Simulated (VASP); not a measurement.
# GaCu3 (Pm-3m) in VASP: a series of runs, part 2 of 2

VASP 6.6.1.

**6. Single point, PBEsol+D3(BJ)**

Contents of INCAR:

```
SYSTEM = GaCu3
PREC = Accurate
ENCUT = 600
EDIFF = 1E-6
ISMEAR = 1
SIGMA = 0.2
LREAL = .FALSE.
LASPH = .TRUE.
NELM = 120
ALGO = Normal
ISIF = 2
LWAVE = .FALSE.
LCHARG = .FALSE.
GGA = PS
IVDW = 12
NBANDS = 31
GGA_COMPAT = .FALSE.
```

Contents of KPOINTS:

```
Automatic mesh
0
G
  6 6 6
  0 0 0
```

Contents of POSCAR:

```
GaCu3
1.0
    3.6453950000      0.0000000000      0.0000000000
    0.0000000000      3.6453950000      0.0000000000
    0.0000000000      0.0000000000      3.6453950000
Ga Cu
1 3
Direct
    0.0000000000      0.0000000000      0.0000000000
    0.5000000000      0.0000000000      0.5000000000
    0.5000000000      0.5000000000      0.0000000000
    0.0000000000      0.5000000000      0.5000000000
```

Potentials or basis: VASP PAW PBE potentials, release 64 (Ga_d, Cu).

On the command line:

```bash
> cat potpaw_PBE.64/Ga_d/POTCAR potpaw_PBE.64/Cu/POTCAR > POTCAR
> mpirun -np 1 vasp_std > vasp.out
```

OUTCAR:

```text
SYSTEM = GaCu3
   PREC = Accurate
   ENCUT = 600
   EDIFF = 1E-6
   ISMEAR = 1
   LREAL = .FALSE.
   LASPH = .TRUE.
   NELM = 120
   ISIF = 2
   GGA = PS
   IVDW = 12
 IVDW          = 12

 ion  position               nearest neighbor table
   1  0.000  0.000  0.000-   2 2.58   3 2.58   4 2.58   2 2.58   4 2.58   3 2.58   4 2.58   4 2.58
                             2 2.58   3 2.58   2 2.58   3 2.58
   2  0.500  0.000  0.500-   1 2.58   3 2.58   4 2.58   1 2.58   3 2.58   3 2.58   4 2.58   3 2.58
                             1 2.58   4 2.58   1 2.58   4 2.58
   3  0.500  0.500  0.000-   1 2.58   2 2.58   4 2.58   2 2.58   4 2.58   1 2.58   2 2.58   2 2.58
                             1 2.58   4 2.58   4 2.58   1 2.58
   4  0.000  0.500  0.500-   1 2.58   2 2.58   3 2.58   1 2.58   3 2.58   1 2.58   2 2.58   1 2.58
                             2 2.58   3 2.58   3 2.58   2 2.58

  LATTYP: Found a simple cubic cell.
 ALAT       =     3.6453950000

  Lattice vectors:

 A1 = (   3.6453950000,   0.0000000000,   0.0000000000)
 A2 = (   0.0000000000,   3.6453950000,   0.0000000000)
 A3 = (   0.0000000000,   0.0000000000,   3.6453950000)

Analysis of symmetry for initial positions (statically):
=====================================================================
 Subroutine PRICEL returns:
 Original cell was already a primitive cell.

 Routine SETGRP: Setting up the symmetry group for a
 simple cubic supercell.

 Subroutine GETGRP returns: Found 48 space group operations
 (whereof 48 operations were pure point group operations)
 out of a pool of 48 trial point group operations.

The static configuration has the point symmetry O_h .

Analysis of symmetry for dynamics (positions and initial velocities):
=====================================================================
 Subroutine PRICEL returns:
 Original cell was already a primitive cell.

 Routine SETGRP: Setting up the symmetry group for a
 simple cubic supercell.

 Subroutine GETGRP returns: Found 48 space group operations
 (whereof 48 operations were pure point group operations)
 out of a pool of 48 trial point group operations.

The dynamic configuration has the point symmetry O_h .

 Subroutine INISYM returns: Found 48 space group operations
 (whereof 48 operations are pure point group operations),
 and found     1 'primitive' translations

----------------------------------------------------------------------------------------

                                     Primitive cell

  volume of cell :      48.4433

  direct lattice vectors                    reciprocal lattice vectors
     3.645395000  0.000000000  0.000000000     0.274318695  0.000000000  0.000000000
     0.000000000  3.645395000  0.000000000     0.000000000  0.274318695  0.000000000
     0.000000000  0.000000000  3.645395000     0.000000000  0.000000000  0.274318695

  length of vectors
     3.645395000  3.645395000  3.645395000     0.274318695  0.274318695  0.274318695

  position of ions in fractional coordinates (direct lattice)
     0.000000000  0.000000000  0.000000000
     0.500000000  0.000000000  0.500000000
     0.500000000  0.500000000  0.000000000
     0.000000000  0.500000000  0.500000000

  ion indices of the primitive-cell ions
   primitive index   ion index
                 1           1
                 2           2
                 3           3
                 4           4

[... 27 lines left out ...]
            Coordinates               Weight
  0.000000  0.000000  0.000000      1.000000
  0.166667  0.000000  0.000000      6.000000
  0.333333  0.000000  0.000000      6.000000
  0.500000  0.000000  0.000000      3.000000
  0.166667  0.166667  0.000000     12.000000
  0.333333  0.166667  0.000000     24.000000
[... 12 lines left out ...]
  0.500000  0.500000  0.333333      6.000000
  0.500000  0.500000  0.500000      1.000000
   k-points           NKPTS =     20   k-points in BZ     NKDIM =     20   number of bands    NBANDS=     31
   number of dos      NEDOS =    301   number of ions     NIONS =      4
   total plane-waves  NPLWV =  27000
   dimension x,y,z NGX =    30 NGY =   30 NGZ =   30
   dimension x,y,z NGXF=    60 NGYF=   60 NGZF=   60
   ions per type =               1   3
   NGX,Y,Z   is equivalent  to a cutoff of  13.68, 13.68, 13.68 a.u.
   NGXF,Y,Z  is equivalent  to a cutoff of  27.36, 27.36, 27.36 a.u.
 SYSTEM =  GaCu3
   PREC   = accura    normal or accurate (medium, high low for compatibility)
   ISTART =      0    job   : 0-new  1-cont  2-samecut
   ICHARG =      2    charge: 1-file 2-atom 10-const
   ISPIN  =      1    spin polarized calculation?
   LNONCOLLINEAR =      F non collinear calculations
   LSORBIT =      F    spin-orbit coupling
   LASPH  =      T    aspherical Exc in radial PAW
   ENCUT  =  600.0 eV  44.10 Ry    6.64 a.u.   7.28  7.28  7.28*2*pi/ulx,y,z
   NELM   =    120;   NELMIN=  2; NELMDL= -5     # of ELM steps
   EDIFF  = 0.1E-05   stopping-criterion for ELM
   LREAL  =      F    real-space projection
   EDIFFG = 0.1E-04   stopping-criterion for IOM
   NSW    =      0    number of steps for IOM
   IBRION =     -1    ionic relax: 0-MD 1-quasi-New 2-CG
   NFREE  =      0    steps in history (QN), initial steepest desc. (CG)
   ISIF   =      2    stress and relaxation
   ISYM   =      2    0-nonsym 1-usesym 2-fastsym
   POTIM  = 0.5000    time-step for ionic-motion
   TEBEG  =    0.0;   TEEND  =   0.0 temperature during run
   PSTRESS=    0.0 pullay stress
   NELECT =      46.0000    total number of electrons
   NUPDOWN=      -1.0000    fix difference up-down
   EMIN   =  10.00;   EMAX   =-10.00  energy-range for DOS
   EFERMI =   0.00;   METHOD = LEGACY
   ISMEAR =     1;   SIGMA  =   0.20  broadening in eV -4-tet -1-fermi 0-gaus
   EFERMI_NEDOS =   21; number of points for ismear=-14 and -15
   IALGO  =     38    algorithm
   IMIX   =      4    mixing-type and parameters
     AMIX     =   0.40;   BMIX     =  1.00
     AMIX_MAG =   1.60;   BMIX_MAG =  1.00
  volume/ion in A,a.u.               =      12.11        81.73
  Fermi-wavevector in a.u.,A,eV,Ry     =   1.609099  3.040757 35.228213  2.589201
  Thomas-Fermi vector in A             =   2.704863
   LORBIT       =      0    0 simple, 1 ext, 2 COOP (PROOUT), +10 PAW based schemes
   GGA     = PS    functional components
   LHFCALC =     F    Hartree Fock is set to
   AEXX    =    0.0000 exact exchange contribution
   IVDW    =    12    specifies the selected vdW correction
   LEPSILON=     F    determine dielectric tensor
   LRPA    =     F    only Hartree local field effects (RPA)
 non-spin polarized calculation
 Methfessel and Paxton  Order N= 1 SIGMA  =   0.20
  energy-cutoff  :      600.00
  volume of cell :       48.44
 maximum number of plane-waves:      1647
 NGX is ok and might be reduce to    30
   NGX = 15   NGY = 15   NGZ = 15

 number of electron      45.9999979 magnetization

 Free energy of the ion-electron system (eV)
  ---------------------------------------------------
  ext. energy  EPLUGINS =         0.00000000
  ---------------------------------------------------
  free energy    TOTEN  =       -16.73872932 eV

  energy without entropy =      -16.74269997  energy(sigma->0) =      -16.74005287

 E-fermi :   8.2214     XC(G=0): -12.9873

 val. band max:        8.1917400410   @ k =   0.5000   0.5000   0.5000
 cond. band min:       8.2912686345   @ k =   0.3333   0.1667   0.0000
 fundamental gap:      0.0995285936
 Fermi energy:         8.2214408819

 k-point     1 :       0.0000    0.0000    0.0000
  band No.  band energies     occupation
      1      -6.8904      2.00000
      2      -6.8904      2.00000
      3      -6.8387      2.00000
      4      -6.8387      2.00000
      5      -6.8387      2.00000
      6      -3.0885      2.00000
[... 669 lines left out ...]
     30      25.6344      0.00000
     31      25.6344      0.00000

------------------------ aborting loop because EDIFF is reached ----------------------------------------

 Edisp (eV)   -1.99626

 E8    (eV) :    -1.3227

  FORCE on cell =-STRESS in cart. coord.  units (eV):
  Direction    XX          YY          ZZ          XY          YZ          ZX
  --------------------------------------------------------------------------------------
  -------------------------------------------------------------------------------------
  Total      -2.21426    -2.21426    -2.21426    -0.00000    -0.00000     0.00000
  in kB     -73.23262   -73.23262   -73.23262    -0.00000    -0.00000     0.00000
  external pressure =      -73.23 kB  Pullay stress =        0.00 kB

 VOLUME and BASIS-vectors are now :
 -----------------------------------------------------------------------------
  energy-cutoff  :      600.00
  volume of cell :       48.44
      direct lattice vectors                 reciprocal lattice vectors
     3.645395000  0.000000000  0.000000000     0.274318695  0.000000000  0.000000000
     0.000000000  3.645395000  0.000000000     0.000000000  0.274318695  0.000000000
     0.000000000  0.000000000  3.645395000     0.000000000  0.000000000  0.274318695

 POSITION                                       TOTAL-FORCE (eV/Angst)
 -----------------------------------------------------------------------------------
      0.00000      0.00000      0.00000         0.000000      0.000000      0.000000
      1.82270      0.00000      1.82270         0.000000      0.000000      0.000000
      1.82270      1.82270      0.00000         0.000000      0.000000      0.000000
      0.00000      1.82270      1.82270         0.000000      0.000000      0.000000
 -----------------------------------------------------------------------------------
    total drift:                                0.000000      0.000000     -0.000000

  FREE ENERGIE OF THE ION-ELECTRON SYSTEM (eV)
  ---------------------------------------------------
  free  energy   TOTEN  =       -18.7349910177 eV

  energy  without entropy=      -18.7389616672  energy(sigma->0) =      -18.73631457
```

OSZICAR:

```text
N       E                     dE             d eps       ncg     rms          rms(c)
DAV:   1     0.349950402758E+03    0.34995E+03   -0.22886E+04  1336   0.309E+03
DAV:   2     0.200940796821E+02   -0.32986E+03   -0.31475E+03  1247   0.478E+02
DAV:   3    -0.197377006169E+02   -0.39832E+02   -0.38044E+02  1373   0.186E+02
DAV:   4    -0.207311698965E+02   -0.99347E+00   -0.99098E+00  1474   0.374E+01
DAV:   5    -0.207540105838E+02   -0.22841E-01   -0.22838E-01  1778   0.522E+00    0.163E+01
DAV:   6    -0.193681829315E+02    0.13858E+01   -0.39185E+01  1437   0.130E+02    0.102E+01
DAV:   7    -0.167746714029E+02    0.25935E+01   -0.90729E+00  1472   0.654E+01    0.841E-01
DAV:   8    -0.167701234747E+02    0.45479E-02   -0.45826E-01  1986   0.975E+00    0.135E+00
DAV:   9    -0.167393388930E+02    0.30785E-01   -0.87806E-02  1577   0.606E+00    0.174E-01
DAV:  10    -0.167387599341E+02    0.57896E-03   -0.52037E-03  1873   0.675E-01    0.458E-02
DAV:  11    -0.167387465715E+02    0.13363E-04   -0.14252E-04  1579   0.118E-01    0.318E-02
DAV:  12    -0.167387305597E+02    0.16012E-04   -0.74623E-05  1880   0.174E-01    0.973E-03
DAV:  13    -0.167387293258E+02    0.12339E-05   -0.11049E-05  1812   0.559E-02    0.133E-03
DAV:  14    -0.167387293181E+02    0.77171E-08   -0.22617E-07   970   0.572E-03
   1 F= -.18734991E+02 E0= -.18736315E+02  d E =0.397065E-02
```

It took 37 s on 1 thread of Intel Xeon Platinum 8259CL at 2.50GHz (Skylake/Cascade Lake), shared host; peak memory 0.2 GiB.

Results:

```
Free energy                : -18.7350 eV
Pressure                   : -7.3 GPa
Band gap on the k mesh     : zero (bands 23 and 24 overlap by 5.21 eV)
Dispersion energy per atom : -0.499 eV
```

Levels at points of the mesh, in eV from the Fermi level:
```
           k point  band 20  band 21  band 22  band 23  band 24  band 25  band 26  band 27
(0.00, 0.00, 0.00)    -2.05    -2.05    -0.56    -0.56    -0.56     3.62     5.09     5.09
(0.50, 0.00, 0.00)    -2.86    -2.47    -2.05     3.43     3.43     4.52     4.52     4.72
(0.50, 0.50, 0.00)    -2.74    -2.58    -2.40    -1.26    -1.26     5.85     6.70     7.51
(0.50, 0.50, 0.50)    -2.88    -2.22    -2.22    -2.22    -1.50    -0.03     2.12     2.12
```

Caveat: three body term missing; the cell stands under tension; the PAW data sets were made with another functional, which shifts forces and pressure a little.

**7. Summary**

```csv
k mesh,gap on the mesh (eV),pressure (GPa)
3 × 3 × 3,none,-6.8
4 × 4 × 4,none,-7.2
5 × 5 × 5,none,-7.2
6 × 6 × 6,none,-7.3
```

Alike in all rows: task single point; level PBEsol+D3(BJ); potentials or basis VASP PAW PBE potentials, release 64 (Ga_d, Cu); no spin polarisation; cell as given; cutoff (eV) 600; smearing methfessel-paxton 0.2 eV.

Caveats: some runs use coarse meshes; three body term missing; the PAW data sets were made with another functional, which shifts forces and pressure a little; the cell stands under tension (at least some runs).

Absolute energies hang on the potentials; compare differences alone.

The gap in the log of VASP goes by the Fermi energy; the results here count the filled bands.